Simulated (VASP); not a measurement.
# SnAu (Yuanjiangite): cell size against the level of theory, part 2 of 3

Aim: relax SnAu (Yuanjiangite) at several levels and hold each cell against experiment. LASPH is on for some levels and off for others; the table marks which. The start is a cell from a database of measured crystal structures.

VASP 6.6.1, plane waves and PAW; the level of theory is named at each step.

Still holding for the runs below: The k-mesh is coarse for a metal.

So far. Step 2 (Relaxation with PBEsol): It ends with forces that vanish by symmetry and a pressure of 0.04 GPa. The volume lies +1.3 % from that of the database's start. The conventional cell has a = 4.310 and c = 5.594 Å.

The database entry behind the starting cell differs from later determinations by our own check (0.1 to 0.3 % short, probably kX units), so it need not match the best structure at ambient conditions.

## Step 3: Relaxation with LDA

This step: LDA; plane waves and PAW (Au, Sn_d) (VASP 6.6.1).

LDA, the lowest rung, knows the local density alone.

The input, INCAR:

```
SYSTEM = SnAu
PREC = Accurate
ENCUT = 520
EDIFF = 1E-06
NELM = 100
ISMEAR = -1
SIGMA = 0.05
LREAL = .FALSE.
ALGO = Normal
GGA = CA
NBANDS = 31
LORBIT = 11
LWAVE = .FALSE.
LCHARG = .FALSE.
KPAR = 2
IBRION = 2
NSW = 60
ISIF = 3
EDIFFG = -0.01
```

The input, POSCAR:

```
SnAu
1.0
    4.3140000000      0.0000000000      0.0000000000
   -2.1570000000      3.7360335919      0.0000000000
    0.0000000000      0.0000000000      5.5120000000
Au Sn
2 2
Direct
    0.0000000000      0.0000000000      0.5000000000
    0.0000000000      0.0000000000      0.0000000000
    0.6666666667      0.3333333333      0.7500000000
    0.3333333333      0.6666666667      0.2500000000
```

The input, KPOINTS:

```
Automatic mesh
0
Gamma
6 6 4
0 0 0
```

PAW data sets: Au and Sn_d (PBE family, release 64).

Command:

```bash
> mpirun -np 2 vasp_std
```

The program printed:

```text
[banner, memory and clock lines left out]
running    2 mpi-ranks, on    1 nodes
 distrk:  each k-point on    1 cores,    2 groups
 distr:  one band on    1 cores,    1 groups

 POSCAR found type information on POSCAR AuSn
 POSCAR found :  2 types and       4 ions
 [... a notice as in an earlier step ...]

 LDA part: xc-table for (Slater(with rela. corr.)+CA(PZ))
 , standard interpolation
 POSCAR, INCAR and KPOINTS ok, starting setup
 FFT: planning ... GRIDC
 FFT: planning ... GRID_SOFT
 FFT: planning ... GRID
 WAVECAR not read
 entering main loop
       N       E                     dE             d eps       ncg     rms          rms(c)
DAV:   1     0.503592276491E+03    0.50359E+03   -0.24706E+04  1396   0.232E+03
DAV:   2     0.406124947714E+02   -0.46298E+03   -0.44523E+03  1324   0.605E+02
DAV:   3    -0.183331721523E+02   -0.58946E+02   -0.56820E+02  1492   0.173E+02
DAV:   4    -0.204710603717E+02   -0.21379E+01   -0.21321E+01  1507   0.357E+01
DAV:   5    -0.205376468502E+02   -0.66586E-01   -0.66583E-01  1763   0.654E+00    0.120E+01
DAV:   6    -0.189263995650E+02    0.16112E+01   -0.71901E+00  1393   0.176E+01    0.749E+00
DAV:   7    -0.188496127850E+02    0.76787E-01   -0.35138E-01  1422   0.515E+00    0.397E+00
DAV:   8    -0.188190978164E+02    0.30515E-01   -0.78437E-02  1613   0.266E+00    0.425E-01
DAV:   9    -0.188164244867E+02    0.26733E-02   -0.10678E-02  1584   0.108E+00    0.185E-01
DAV:  10    -0.188162090499E+02    0.21544E-03   -0.19856E-03  1606   0.462E-01    0.515E-02
DAV:  11    -0.188162093971E+02   -0.34721E-06   -0.51581E-05  1515   0.596E-02    0.207E-02
DAV:  12    -0.188162087770E+02    0.62008E-06   -0.66661E-06  1527   0.283E-02
   1 F= -.18816209E+02 E0= -.18810071E+02  d E =-.188162E+02
 curvature:   0.00 expect dE= 0.000E+00 dE for cont linesearch  0.000E+00
 trial: gam= 0.00000 g(F)=  0.175E-46 g(S)=  0.913E-02 ort = 0.000E+00 (trialstep = 0.100E+01)
 search vector abs. value=  0.913E-02
 bond charge predicted
       N       E                     dE             d eps       ncg     rms          rms(c)
DAV:   1    -0.189900464695E+02   -0.17384E+00   -0.32967E+00  1546   0.197E+01    0.246E+00
DAV:   2    -0.188365541193E+02    0.15349E+00   -0.41740E-01  1498   0.643E+00    0.951E-01
DAV:   3    -0.188222418655E+02    0.14312E-01   -0.28484E-02  1645   0.185E+00    0.503E-01
DAV:   4    -0.188183573600E+02    0.38845E-02   -0.10370E-02  1800   0.118E+00    0.777E-02
DAV:   5    -0.188181795246E+02    0.17784E-03   -0.11184E-03  1583   0.368E-01    0.697E-02
DAV:   6    -0.188181513154E+02    0.28209E-04   -0.12052E-04  1438   0.921E-02    0.132E-02
DAV:   7    -0.188181501889E+02    0.11265E-05   -0.77975E-06  1593   0.282E-02    0.930E-03
DAV:   8    -0.188181495365E+02    0.65242E-06   -0.18875E-06   897   0.124E-02
   2 F= -.18818150E+02 E0= -.18812677E+02  d E =-.194076E-02
[...]
3 F= -.18819053E+02 E0= -.18813346E+02  d E =-.284414E-02
[...]
4 F= -.18820564E+02 E0= -.18815054E+02  d E =-.151143E-02
[...]
5 F= -.18820859E+02 E0= -.18816920E+02  d E =-.180644E-02
 curvature:   0.31 expect dE= 0.150E-03 dE for cont linesearch  0.126E-03
 ZBRENT: interpolating
 opt :   2.2481  next Energy=   -18.821427 (dE=-0.237E-02)
 bond charge predicted
       N       E                     dE             d eps       ncg     rms          rms(c)
DAV:   1    -0.188323954387E+02   -0.11536E-01   -0.49726E-01  1430   0.469E+00    0.577E-01
DAV:   2    -0.188251603348E+02    0.72351E-02   -0.11130E-02  1511   0.105E+00    0.333E-01
DAV:   3    -0.188213577979E+02    0.38025E-02   -0.46670E-03  1749   0.827E-01    0.615E-02
DAV:   4    -0.188213986984E+02   -0.40901E-04   -0.78392E-04  1444   0.203E-01    0.382E-02
DAV:   5    -0.188213945064E+02    0.41920E-05   -0.32513E-05  1784   0.502E-02    0.676E-03
DAV:   6    -0.188213941765E+02    0.32993E-06   -0.23388E-06  1076   0.146E-02
   6 F= -.18821394E+02 E0= -.18816594E+02  d E =-.234126E-02
 curvature:  -1.40 expect dE=-0.113E-04 dE for cont linesearch -0.303E-06
 trial: gam= 0.01601 g(F)=  0.204E-46 g(S)=  0.803E-05 ort = 0.233E-04 (trialstep = 0.119E+01)
 search vector abs. value=  0.942E-05
 reached required accuracy - stopping structural energy minimisation
```

Wall time 36 s (2 MPI ranks of Intel Xeon 6975P-C (Granite Rapids), shared host); peak memory 0.4 GiB.

Parts of OUTCAR (step 3):

```text
 Found     21 irreducible k-points:

   NELECT =      50.0000    total number of electrons

 E-fermi :   8.5773

 k-point     1 :       0.0000    0.0000    0.0000
  band No.  band energies     occupation
    ...
     19       3.7151      2.00000
     20       3.7151      2.00000
     21       4.6507      2.00000
     22       4.6507      2.00000
     23       7.5352      2.00000
     24       9.5055      0.00000
     25       9.5055      0.00000
     26      11.5814      0.00000
     27      11.8179      0.00000
     28      12.0613      0.00000
    ...

 k-point     2 :       0.1667    0.0000    0.0000
  band No.  band energies     occupation
    ...
     21       4.6278      2.00000
     22       4.6532      2.00000
     23       7.1801      2.00000
     24       7.4627      2.00000
     25       8.6084      0.69813
     26      10.2369      0.00000
     27      12.2861      0.00000
     28      12.5647      0.00000
     29      13.1391      0.00000
     30      13.3833      0.00000
    ...

  Total       -0.0167230     -0.0167230     -0.0103279     -0.0000000      0.0000000      0.0000000
  in kB       -0.3044623     -0.3044623     -0.1880322     -0.0000000      0.0000000      0.0000000
  external PRESSURE =      -0.2656523 kB  Pullay stress =       0.0000000 kB

  energy-cutoff  :      520.00
  volume of cell :       88.00
      direct lattice vectors                 reciprocal lattice vectors
     4.273418297  0.000000000  0.000000000     0.234004708  0.135102681 -0.000000000
    -2.136709148  3.700888806  0.000000000    -0.000000000  0.270205362  0.000000000
     0.000000000 -0.000000000  5.564284130     0.000000000  0.000000000  0.179717638

 POSITION                                       TOTAL-FORCE (eV/Angst)
 -----------------------------------------------------------------------------------
      0.00000     -0.00000      2.78214         0.000000      0.000000      0.000000
      0.00000      0.00000      0.00000         0.000000      0.000000      0.000000
      2.13671      1.23363      4.17321        -0.000000      0.000000      0.000000
     -0.00000      2.46726      1.39107         0.000000     -0.000000     -0.000000
 -----------------------------------------------------------------------------------
    total drift:                                0.000000     -0.000000      0.000000

  FREE ENERGIE OF THE ION-ELECTRON SYSTEM (eV)
  ---------------------------------------------------
  free  energy   TOTEN  =       -18.8213941765 eV

  energy  without entropy=      -18.8117940856  energy(sigma->0) =      -18.81659413

 total charge
# of ion       s       p       d       tot
------------------------------------------
    1        0.653   0.429   8.686   9.768
    2        0.653   0.429   8.686   9.768
    3        1.201   1.027  10.020  12.248
    4        1.201   1.027  10.020  12.248
--------------------------------------------------
tot          3.707   2.911  37.413  44.031

[... 9 parts as in an earlier step ...]

[... 5 further parts left out ...]
```

CONTCAR:

```
SnAu
   1.00000000000000
     4.2734182968684689    0.0000000000000000    0.0000000000000000
    -2.1367091484342344    3.7008888060599889    0.0000000000000000
     0.0000000000000000   -0.0000000000000000    5.5642841297341077
  Au              Sn
     2     2
Direct
     0.0000000000000000    0.0000000000000000    0.5000000000000000
     0.0000000000000000    0.0000000000000000    0.0000000000000000
     0.6666666667000030    0.3333333332999970    0.7500000000000000
     0.3333333332999970    0.6666666667000030    0.2500000000000000
```

The PAW data sets were made with PBE, though LDA sets exist; this is a small mismatch.

Relaxation path:

| step | energy less that of the first step (eV) | largest force (eV/Å) | pressure (GPa) | volume (Å³) |
| --- | --- | --- | --- | --- |
| 1 | 0.0000 | 0.0000 | -0.80 | 88.84 |
| 2 | -0.0019 | 0.0000 | 0.80 | 87.42 |
| 3 | -0.0028 | 0.0000 | 0.17 | 87.93 |
| 4 | -0.0044 | 0.0000 | 0.12 | 87.96 |
| 5 | -0.0046 | 0.0000 | -0.09 | 88.03 |
| 6 | -0.0052 | 0.0000 | -0.03 | 88.00 |

| conventional cell, symmetrised | before | after | change |
| --- | --- | --- | --- |
| a (Å) | 4.314 | 4.273 | -0.9 % |
| b (Å) | 4.314 | 4.273 | -0.9 % |
| c (Å) | 5.512 | 5.564 | +0.9 % |
| volume (Å³/atom) | 22.21 | 22.00 | -0.9 % |

Final coordinates:

```xyz
4
Lattice="4.2734 0.0000 0.0000 -2.1367 3.7009 0.0000 0.0000 0.0000 5.5643" Properties=species:S:1:pos:R:3 pbc="T T T"
Au    0.0000    0.0000    2.7821
Au    0.0000    0.0000    0.0000
Sn    2.1367    1.2336    4.1732
Sn    0.0000    2.4673    1.3911
```

This step gave:

```
free energy (TOTEN)             : -18.82 eV
energy at zero smearing         : -18.82 eV
Fermi energy                    : 8.577 eV
pressure                        : -0.02657 GPa
SCF cycles over all ionic steps : 46
```

It ends at 22.00 Å³/atom, -0.9 % from the start, with -0.03 GPa left. The conventional cell has a = 4.273 and c = 5.564 Å.

## Step 4: Relaxation with PBE

This step: PBE; plane waves and PAW (Au, Sn_d) (VASP 6.6.1).

PBE, the usual starting point, adds the gradient of the density.

Edit INCAR of step 3 so:

```diff
@@ -9,3 +9,3 @@
 ALGO = Normal
-GGA = CA
+GGA = PE
 NBANDS = 31
```

POSCAR is that of step 3.

KPOINTS is that of step 3.

Command:

```bash
> mpirun -np 2 vasp_std
```

The program printed:

```text
[banner, memory and clock lines left out]
running    2 mpi-ranks, on    1 nodes
[...]
LDA part: xc-table for (Slater+PW92), standard interpolation
 POSCAR, INCAR and KPOINTS ok, starting setup
[...]
entering main loop
       N       E                     dE             d eps       ncg     rms          rms(c)
DAV:   1     0.508135754109E+03    0.50814E+03   -0.24781E+04  1403   0.233E+03
DAV:   2     0.448452587466E+02   -0.46329E+03   -0.44532E+03  1331   0.612E+02
DAV:   3    -0.137204462841E+02   -0.58566E+02   -0.56645E+02  1492   0.173E+02
DAV:   4    -0.158379072527E+02   -0.21175E+01   -0.21098E+01  1464   0.354E+01
[...]
DAV:  11    -0.147422221023E+02   -0.69373E-05   -0.55309E-05  1523   0.741E-02    0.172E-02
DAV:  12    -0.147422240390E+02   -0.19367E-05   -0.62305E-06  1462   0.236E-02    0.256E-03
DAV:  13    -0.147422244158E+02   -0.37682E-06   -0.72255E-07   955   0.610E-03
   1 F= -.14742224E+02 E0= -.14736556E+02  d E =-.147422E+02
[... from here on, the cycles between the ionic steps are left out ...]
   2 F= -.14811877E+02 E0= -.14805442E+02  d E =-.696528E-01
   3 F= -.14869506E+02 E0= -.14862677E+02  d E =-.127282E+00
   4 F= -.14869466E+02 E0= -.14862659E+02  d E =-.127242E+00
   5 F= -.14869723E+02 E0= -.14862970E+02  d E =-.256266E-03
   6 F= -.14869755E+02 E0= -.14863052E+02  d E =-.288923E-03
   7 F= -.14869927E+02 E0= -.14863353E+02  d E =-.171413E-03
   8 F= -.14869973E+02 E0= -.14863518E+02  d E =-.217600E-03
[...]
reached required accuracy - stopping structural energy minimisation
```

It took 52 s on 2 MPI ranks; peak memory 0.47 GiB.

OUTCAR, selected parts (step 4):

```text
  Total        0.0244092      0.0244092      0.0150798      0.0000000      0.0000000      0.0000000
  in kB        0.4097159      0.4097159      0.2531188      0.0000000      0.0000000      0.0000000
  external PRESSURE =       0.3575168 kB  Pullay stress =       0.0000000 kB

 POSITION                                       TOTAL-FORCE (eV/Angst)
 -----------------------------------------------------------------------------------
      4.39679     -0.00000      2.85068         0.000000      0.000000      0.000000
      4.39679     -0.00000     -0.00000        -0.000000      0.000000      0.000000
      2.19839      1.26924      4.27603         0.000000     -0.000000      0.000000
     -0.00000      2.53849      1.42534        -0.000000     -0.000000     -0.000000
 -----------------------------------------------------------------------------------
    total drift:                                0.000000     -0.000000     -0.000000

  FREE ENERGIE OF THE ION-ELECTRON SYSTEM (eV)
  ---------------------------------------------------
  free  energy   TOTEN  =       -14.8699729800 eV

  energy  without entropy=      -14.8570623716  energy(sigma->0) =      -14.86351768

[... 2 parts as in an earlier step ...]

[... 2 further parts left out ...]
[key lines of the parts left out:]
E-fermi :   7.8203
```

Step by step:

| step | energy less that of the first step (eV) | largest force (eV/Å) | pressure (GPa) | volume (Å³) |
| --- | --- | --- | --- | --- |
| 1 | 0.0000 | 0.0000 | 6.43 | 88.84 |
| 2 | -0.0697 | 0.0000 | -3.32 | 100.80 |
| 3 | -0.1273 | 0.0000 | 0.01 | 95.61 |
| 4 | -0.1272 | 0.0000 | -0.12 | 95.75 |
| 5 | -0.1275 | 0.0000 | 0.02 | 95.52 |
| 6 | -0.1275 | 0.0000 | 0.13 | 95.37 |
| 7 | -0.1277 | 0.0000 | 0.08 | 95.41 |
| 8 | -0.1277 | 0.0000 | 0.04 | 95.45 |

| conventional cell, symmetrised | before | after | change |
| --- | --- | --- | --- |
| a (Å) | 4.314 | 4.397 | +1.9 % |
| b (Å) | 4.314 | 4.397 | +1.9 % |
| c (Å) | 5.512 | 5.701 | +3.4 % |
| volume (Å³/atom) | 22.21 | 23.86 | +7.4 % |

Final coordinates:

```xyz
4
Lattice="4.3968 0.0000 0.0000 -2.1984 3.8077 0.0000 0.0000 0.0000 5.7014" Properties=species:S:1:pos:R:3 pbc="T T T"
Au    0.0000    0.0000    2.8507
Au    0.0000    0.0000    0.0000
Sn    2.1984    1.2692    4.2760
Sn    0.0000    2.5385    1.4253
```

It ends at 23.86 Å³/atom, +7.4 % from the start, with 0.04 GPa left. The conventional cell has a = 4.397 and c = 5.701 Å.

## Step 5: Relaxation with r2SCAN

This step: r2SCAN; plane waves and PAW (Au, Sn_d) (VASP 6.6.1).

r2SCAN adds the kinetic-energy density, costs more than a GGA and is run with LASPH.

Edit INCAR of step 4 so:

```diff
@@ -9,3 +9,4 @@
 ALGO = Normal
-GGA = PE
+METAGGA = R2SCAN
+LASPH = .TRUE.
 NBANDS = 31
```

POSCAR is that of step 4.

KPOINTS is that of step 4.

Command:

```bash
> mpirun -np 2 vasp_std
```

The program printed:

```text
[banner, memory and clock lines left out]
running    2 mpi-ranks, on    1 nodes
[...]
[... a notice as in an earlier step ...]

 LDA part: xc-table for (None), standard interpolation
 POSCAR, INCAR and KPOINTS ok, starting setup
[...]
entering main loop
       N       E                     dE             d eps       ncg     rms          rms(c)
DAV:   1     0.373747484549E+03    0.37375E+03   -0.25385E+04  1396   0.239E+03
DAV:   2    -0.101063284147E+03   -0.47481E+03   -0.45660E+03  1324   0.623E+02
DAV:   3    -0.161888164502E+03   -0.60825E+02   -0.58904E+02  1492   0.178E+02
DAV:   4    -0.164122503016E+03   -0.22343E+01   -0.22266E+01  1493   0.368E+01
[...]
DAV:  12    -0.151177098403E+03    0.10728E-04   -0.14975E-05  1535   0.275E-02    0.116E-02
DAV:  13    -0.151177095209E+03    0.31945E-05   -0.11795E-05  1288   0.252E-02    0.267E-03
DAV:  14    -0.151177095039E+03    0.16939E-06   -0.57358E-07   840   0.586E-03
   1 F= -.15117710E+03 E0= -.15117226E+03  d E =-.151177E+03
[... from here on, the cycles between the ionic steps are left out ...]
   2 F= -.15118804E+03 E0= -.15118164E+03  d E =-.109482E-01
   3 F= -.15121415E+03 E0= -.15120873E+03  d E =-.370577E-01
   4 F= -.15121415E+03 E0= -.15120876E+03  d E =-.370515E-01
   5 F= -.15121584E+03 E0= -.15121079E+03  d E =-.169123E-02
   6 F= -.15121748E+03 E0= -.15121351E+03  d E =-.333707E-02
   7 F= -.15121751E+03 E0= -.15121374E+03  d E =-.336830E-02
   8 F= -.15121748E+03 E0= -.15121372E+03  d E =0.306337E-04
   9 F= -.15121758E+03 E0= -.15121381E+03  d E =-.645248E-04
[...]
reached required accuracy - stopping structural energy minimisation
```

It took 3.7 min on 2 MPI ranks; peak memory 0.48 GiB.

From OUTCAR (step 5):

```text
  Total        0.0028446      0.0028446      0.0034489      0.0000000      0.0000000      0.0000000
  in kB        0.0495661      0.0495661      0.0600964      0.0000000      0.0000000      0.0000000
  external PRESSURE =       0.0530762 kB  Pullay stress =       0.0000000 kB

 POSITION                                       TOTAL-FORCE (eV/Angst)
 -----------------------------------------------------------------------------------
      0.00000      0.00000      2.83541        -0.000000      0.000000     -0.000000
      0.00000      0.00000      0.00000        -0.000000     -0.000000     -0.000000
      2.16350      1.24910      4.25311        -0.000000      0.000000      0.000000
     -0.00000      2.49819      1.41770         0.000000     -0.000000     -0.000000
 -----------------------------------------------------------------------------------
    total drift:                                0.000000     -0.000000      0.000000

  FREE ENERGIE OF THE ION-ELECTRON SYSTEM (eV)
  ---------------------------------------------------
  free  energy   TOTEN  =      -151.2175793825 eV

  energy  without entropy=     -151.2100344813  energy(sigma->0) =     -151.21380693

[... 2 parts as in an earlier step ...]

[... 2 further parts left out ...]
[key lines of the parts left out:]
E-fermi :   8.2201
```

The steps of the relaxation:

| step | energy less that of the first step (eV) | largest force (eV/Å) | pressure (GPa) | volume (Å³) |
| --- | --- | --- | --- | --- |
| 1 | 0.0000 | 0.0000 | 3.51 | 88.84 |
| 2 | -0.0109 | 0.0000 | -2.62 | 95.24 |
| 3 | -0.0371 | 0.0000 | -0.12 | 92.18 |
| 4 | -0.0371 | 0.0000 | -0.04 | 92.11 |
| 5 | -0.0387 | 0.0000 | -0.03 | 92.02 |
| 6 | -0.0404 | 0.0000 | 0.14 | 91.83 |
| 7 | -0.0404 | 0.0000 | 0.13 | 91.80 |
| 8 | -0.0404 | 0.0000 | -0.17 | 92.12 |
| 9 | -0.0405 | 0.0000 | 0.01 | 91.95 |

| conventional cell, symmetrised | before | after | change |
| --- | --- | --- | --- |
| a (Å) | 4.314 | 4.327 | +0.3 % |
| b (Å) | 4.314 | 4.327 | +0.3 % |
| c (Å) | 5.512 | 5.671 | +2.9 % |
| volume (Å³/atom) | 22.21 | 22.99 | +3.5 % |

The relaxed structure:

```xyz
4
Lattice="4.3270 0.0000 0.0000 -2.1635 3.7473 0.0000 0.0000 0.0000 5.6708" Properties=species:S:1:pos:R:3 pbc="T T T"
Au    0.0000    0.0000    2.8354
Au    0.0000    0.0000    0.0000
Sn    2.1635    1.2491    4.2531
Sn    0.0000    2.4982    1.4177
```

It ends at 22.99 Å³/atom, +3.5 % from the start, with 0.01 GPa left. The conventional cell has a = 4.327 and c = 5.671 Å.

(Continued in part 3 of 3.)

[Lines on the potential files, build, host, timing and source positions are cut from VASP's logs without a mark.]

[Logs are printed without paths, hosts, clocks, repeated set-up lines and the standing remarks that a program may print on its own settings, such as how far it seeks lower states.]

[Hosts, paths, dates, database ids (printed as entryN), source tags and the programs' standing remarks are cut or masked in the printed files.]

[A measured line is paired with the nearest computed mode of its activity, which favours agreement.]

[In band tables of VASP the shares of atoms and orbitals are scaled to a sum of 1 inside the atoms' spheres.]
